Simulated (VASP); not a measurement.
# Ca11F24 (a cell with a defect) in VASP: single point with PBEsol

Aim: the single point of Ca11F24 (a cell with a defect) with PBEsol.

All numbers are computed with VASP 6.6.1; they aren't measurements. Logs are shortened: lines on timing, memory, paths and dates and some standing lists are left out, and cuts for length are marked.

**1. The cell of the first run**

The cell holds a defect, 35 atoms: a = 7.665 Å, b = 7.665 Å, c = 11.498 Å, α = 60.00°, β = 60.00°, γ = 60.00°.

**2. Single point, PBEsol**

Input file INCAR:

```
SYSTEM = Ca11F24
  PREC = Accurate
  ENCUT = 520
  EDIFF = 1E-7
  ISMEAR = -1
  SIGMA = 0.01
  LREAL = Auto
  LASPH = .True.
  NELM = 60
  ALGO = Normal
  ISIF = 2
  LWAVE = .False.
  LCHARG = .True.
  GGA = PS
  LELF = .True.
  LVHAR = .True.
  NELECT = 280.0
  NBANDS = 162
```

Input file KPOINTS:

```
Automatic mesh
0
Gamma
  2 2 2
  0.5 0.5 0.5
```

Input file POSCAR:

```
Ca11F24
1.0
    0.0000000000      5.4203027040      5.4203027040
    5.4203027040      0.0000000000      5.4203027040
    8.1304540559      8.1304540559      0.0000000000
Ca F
11 24
Direct
   -0.0021150625     -0.0038275363      0.0046926201
    0.0032544841      0.0015346007      0.3287299218
    0.0005760852     -0.0011401204      0.6666973138
    0.0061524627      0.5004119726     -0.0050868528
   -0.0050030017      0.4973031202      0.3385038446
    0.0005852968      0.4988464596      0.6667095271
    0.5021174918      0.0044407290     -0.0050828527
    0.4990231101     -0.0067297328      0.3385082209
    0.5005851561     -0.0011799526      0.6667130850
    0.5007562874      0.4990425664     -0.0027071960
    0.5003863336      0.4986578772      0.3361412427
    0.3755668942      0.3738269839      0.2504075632
    0.1239443822      0.1222099496      0.0832730921
    0.3625807596      0.3608261751      0.5740341703
    0.1266674834      0.1249603046      0.4078250519
    0.3654579679      0.3637522790      0.9386876712
    0.1189073735      0.1171670658      0.7635004098
    0.3749243531      0.8781288920      0.2446292213
    0.1213401348      0.6245436751      0.0887813073
    0.3618681718      0.9128222986      0.5754802648
    0.1274006053      0.6344647425      0.4074729871
    0.3649861083      0.8720769875      0.9259113549
    0.0866011190      0.6375873617      0.7579281201
    0.8798515531      0.3732054504      0.2446155978
    0.6262560183      0.1196212612      0.0887786623
    0.9145674144      0.3601500762      0.5754811990
    0.6361955485      0.1256662852      0.4074909933
    0.8738035554      0.3632595733      0.9259146565
    0.6393001336      0.0848672685      0.7579259259
    0.8771695324      0.8754620210      0.2501769358
    0.6255321845      0.6238285317      0.0830526269
    0.8822237429      0.8804564186      0.5699303024
    0.6356607703      0.6339315728      0.3947693600
    0.8744291812      0.8727097489      0.9256429540
    0.6385561437      0.6367988008      0.7594072566
```

Potentials or basis: VASP PAW PBE potentials, release 64 (Ca_sv, F).

Started as:

```
$ cat potpaw_PBE.64/Ca_sv/POTCAR potpaw_PBE.64/F/POTCAR > POTCAR
$ mpirun -np 1 vasp_std > vasp.out
```

OUTCAR:

```text
SYSTEM = Ca11F24
   PREC = Accurate
   ENCUT = 520
   EDIFF = 1E-7
   ISMEAR = -1
   LREAL = Auto
   LASPH = .True.
   NELM = 60
   ISIF = 2
   GGA = PS
   NELECT = 280.0

 ion  position               nearest neighbor table
   1  0.998  0.996  0.005-  17 2.26  34 2.29  28 2.30  22 2.30  30 2.30  13 2.32  19 2.33  25 2.33

   2  0.003  0.002  0.329-  32 2.26  15 2.29  27 2.30  21 2.30  13 2.30  30 2.32  18 2.33  24 2.33

   3  0.001  0.999  0.667-  23 2.27  29 2.27  20 2.27  26 2.27  17 2.39  32 2.39  15 2.43  34 2.43
[... 27 lines left out ...]
  22  0.365  0.872  0.926-   1 2.30  10 2.34   7 2.34   9 2.43
  23  0.087  0.638  0.758-   4 2.24   3 2.27   6 2.27
  24  0.880  0.373  0.245-   2 2.33   4 2.34  11 2.38   5 2.38
  25  0.626  0.120  0.089-   1 2.33   8 2.34  10 2.38   7 2.38
  26  0.915  0.360  0.575-   5 2.24   3 2.27   6 2.27
  27  0.636  0.126  0.407-   2 2.30  11 2.34   8 2.34   9 2.43
  28  0.874  0.363  0.926-   1 2.30  10 2.34   4 2.34   6 2.43
  29  0.639  0.085  0.758-   7 2.24   3 2.27   9 2.27
  30  0.877  0.875  0.250-   1 2.30   2 2.32   8 2.37   5 2.37
  31  0.626  0.624  0.083-  10 2.37  11 2.38   7 2.38   4 2.38
  32  0.882  0.880  0.570-   2 2.26   6 2.39   9 2.39   3 2.39
  33  0.636  0.634  0.395-  11 2.25   5 2.26   8 2.26
  34  0.874  0.873  0.926-   1 2.29   4 2.33   7 2.33   3 2.43
  35  0.639  0.637  0.759-  10 2.25   9 2.28   6 2.28

  LATTYP: Found a face centered orthorhombic cell.
 ALAT       =     7.6654655962
 B/A-ratio  =     1.7320508076
 C/A-ratio  =     2.4494897428

  Lattice vectors:

 A1 = (   8.1304540559,   8.1304540559,   0.0000000000)
 A2 = (   2.7101513519,   8.1304540559,  -5.4203027040)
 A3 = (   0.0000000000,   5.4203027040,   5.4203027040)

Analysis of symmetry for initial positions (statically):
=====================================================================
 Subroutine PRICEL returns:
 Original cell was already a primitive cell.

 Routine SETGRP: Setting up the symmetry group for a
 face centered orthorhombic supercell.

 Subroutine GETGRP returns: Found  1 space group operations
 (whereof  1 operations were pure point group operations)
 out of a pool of  8 trial point group operations.

The static configuration has the point symmetry C_1 .

Analysis of symmetry for dynamics (positions and initial velocities):
=====================================================================
 Subroutine PRICEL returns:
 Original cell was already a primitive cell.

 Routine SETGRP: Setting up the symmetry group for a
[... 156 lines left out ...]
   NFREE  =      0    steps in history (QN), initial steepest desc. (CG)
   ISIF   =      2    stress and relaxation
   ISYM   =      2    0-nonsym 1-usesym 2-fastsym
   POTIM  = 0.5000    time-step for ionic-motion
   TEBEG  =    0.0;   TEEND  =   0.0 temperature during run
   PSTRESS=    0.0 pullay stress
   NELECT =     280.0000    total number of electrons
   NUPDOWN=      -1.0000    fix difference up-down
   EMIN   =  10.00;   EMAX   =-10.00  energy-range for DOS
   EFERMI =   0.00;   METHOD = LEGACY
   ISMEAR =    -1;   SIGMA  =   0.01  broadening in eV -4-tet -1-fermi 0-gaus
   EFERMI_NEDOS =   21; number of points for ismear=-14 and -15
   IALGO  =     38    algorithm
   IMIX   =      4    mixing-type and parameters
     AMIX     =   0.40;   BMIX     =  1.00
     AMIX_MAG =   1.60;   BMIX_MAG =  1.00
  volume/ion in A,a.u.               =      13.65        92.11
  Fermi-wavevector in a.u.,A,eV,Ry     =   1.370030  2.588982 25.537910  1.876983
  Thomas-Fermi vector in A             =   2.495853
   LORBIT       =      0    0 simple, 1 ext, 2 COOP (PROOUT), +10 PAW based schemes
   GGA     = PS    functional components
   LHFCALC =     F    Hartree Fock is set to
   AEXX    =    0.0000 exact exchange contribution
   IVDW    =     0    specifies the selected vdW correction
   LEPSILON=     F    determine dielectric tensor
   LRPA    =     F    only Hartree local field effects (RPA)
 non-spin polarized calculation
  energy-cutoff  :      520.00
  volume of cell :      477.74
 maximum number of plane-waves:     12861
 NGX is ok and might be reduce to    60
   NGX = 29   NGY = 29   NGZ = 43

 number of electron     280.0000026 magnetization

 Free energy of the ion-electron system (eV)
  ---------------------------------------------------
  ext. energy  EPLUGINS =         0.00000000
  ---------------------------------------------------
  free energy    TOTEN  =      -201.44497084 eV

  energy without entropy =     -201.44497084  energy(sigma->0) =     -201.44497084

 E-fermi :  -0.8874     XC(G=0):  -9.7990

 val. band max:       -1.1904869883   @ k =  -0.2500  -0.2500   0.2500
 cond. band min:       6.2507393325   @ k =   0.2500   0.2500   0.2500
 fundamental gap:      7.4412263208
 Fermi energy:        -0.8873811156

 k-point     1 :       0.2500    0.2500    0.2500
  band No.  band energies     occupation
      1     -37.1901      2.00000
      2     -37.1774      2.00000
      3     -37.1679      2.00000
      4     -37.1633      2.00000
      5     -37.1622      2.00000
      6     -37.1585      2.00000
[... 609 lines left out ...]
    151       7.6746      0.00000
    152       7.8281      0.00000
 [bands above 152 left out]

------------------------ aborting loop because EDIFF is reached ----------------------------------------

  FORCE on cell =-STRESS in cart. coord.  units (eV):
  Direction    XX          YY          ZZ          XY          YZ          ZX
  --------------------------------------------------------------------------------------
  -------------------------------------------------------------------------------------
  Total       16.7186372     16.7164222     16.4028399      0.2049732      0.0740418      0.0760421
  in kB       56.0685828     56.0611542     55.0095069      0.6874099      0.2483110      0.2550190
  external PRESSURE =      55.7130813 kB  Pullay stress =       0.0000000 kB

 VOLUME and BASIS-vectors are now :
 -----------------------------------------------------------------------------
  energy-cutoff  :      520.00
  volume of cell :      477.74
      direct lattice vectors                 reciprocal lattice vectors
     0.000000000  5.420302704  5.420302704    -0.092245771  0.092245771  0.092245771
     5.420302704  0.000000000  5.420302704     0.092245771 -0.092245771  0.092245771
     8.130454056  8.130454056  0.000000000     0.061497180  0.061497180 -0.061497180

 POSITION                                       TOTAL-FORCE (eV/Angst)
 -----------------------------------------------------------------------------------
      5.43771      5.44699     10.80839         0.007661      0.008484     -0.004605
      2.68104      2.69036      0.02596        -0.008624     -0.008087      0.005329
     10.83467      5.42367      5.41725        -0.000254      0.000660     -0.000375
     10.80148      8.12244      2.74573         0.014572      0.011435     -0.008253
      5.44772      8.14537      8.08872        -0.014654     -0.011256      0.007982
      8.12455      5.42382      2.70707        -0.000305      0.000504     -0.000520
[... 27 lines left out ...]
     12.25625     12.26557      9.47002        -0.009355     -0.009768     -0.010568
      9.62597      9.63549      6.91281        -0.020347     -0.021272      0.015891
 -----------------------------------------------------------------------------------
    total drift:                                0.011507     -0.004413     -0.003900

  FREE ENERGIE OF THE ION-ELECTRON SYSTEM (eV)
  ---------------------------------------------------
  free  energy   TOTEN  =      -201.4449708354 eV

  energy  without entropy=     -201.4449708354  energy(sigma->0) =     -201.44497084
```

stdout:

```text
POSCAR found type information on POSCAR CaF
 POSCAR found :  2 types and      35 ions
 scaLAPACK will be used
 -----------------------------------------------------------------------------
|                                                                             |
|                                                                             |
|     You enforced a specific xc type in the INCAR file but a different       |
|     I HOPE YOU KNOW WHAT YOU ARE DOING!                                     |
|                                                                             |
 -----------------------------------------------------------------------------

 LDA part: xc-table for (Slater+PW92), standard interpolation
 POSCAR, INCAR and KPOINTS ok, starting setup
 FFT: planning ... GRIDC
 FFT: planning ... GRID_SOFT
 FFT: planning ... GRID
 WAVECAR not read
 entering main loop
 the old and the new charge density differ
 old charge density:   278.00000 new  280.00000
    0.262E+01
```

Run time: 16 min. Hardware: 1 thread of Intel Xeon Platinum 8259CL at 2.50GHz (Skylake/Cascade Lake), shared host; peak memory 0.76 GiB.

Results:

- Free energy: -201.4450 eV
- Largest force: 0.034 eV/Å

Forces on the atoms (eV/Å):
```
Ca   0.008  0.008 -0.005
Ca  -0.009 -0.008  0.005
Ca   0.000  0.001  0.000
Ca   0.015  0.011 -0.008
Ca  -0.015 -0.011  0.008
Ca   0.000  0.001 -0.001
Ca   0.011  0.015 -0.008
Ca  -0.012 -0.015  0.008
Ca   0.000  0.000  0.000
Ca   0.017  0.018 -0.007
Ca  -0.018 -0.017  0.008
F    0.001  0.000 -0.016
F   -0.003 -0.004  0.018
F    0.023  0.020 -0.015
F    0.009  0.009  0.012
F   -0.019 -0.018 -0.006
F   -0.011 -0.011  0.015
F    0.001  0.007 -0.014
F   -0.007 -0.001  0.011
F   -0.007  0.015 -0.010
F    0.003  0.005  0.009
F   -0.005 -0.005 -0.010
F   -0.016  0.008  0.010
F    0.005  0.002 -0.014
F   -0.003 -0.004  0.014
F    0.016 -0.010 -0.012
F    0.006  0.004  0.008
F   -0.002 -0.006 -0.009
F    0.010 -0.016  0.011
F    0.003  0.002 -0.019
F    0.002 -0.001  0.021
F    0.011  0.011 -0.015
F    0.018  0.019  0.005
F   -0.009 -0.010 -0.011
F   -0.020 -0.021  0.016
```

Levels at points of the mesh, in eV from the Fermi level:
```
           k point  band 138  band 139  band 140  band 141  band 142  band 143
(0.25, 0.25, 0.25)     -0.47     -0.45     -0.32      7.14      7.77      7.82
```

Caveat: the cell carries a net charge on a neutralising background, which shifts energy and pressure; the cell is charged against a uniform background, so pressure and absolute levels hang on convention; the PAW data sets were made with another functional, which shifts forces and pressure a little.
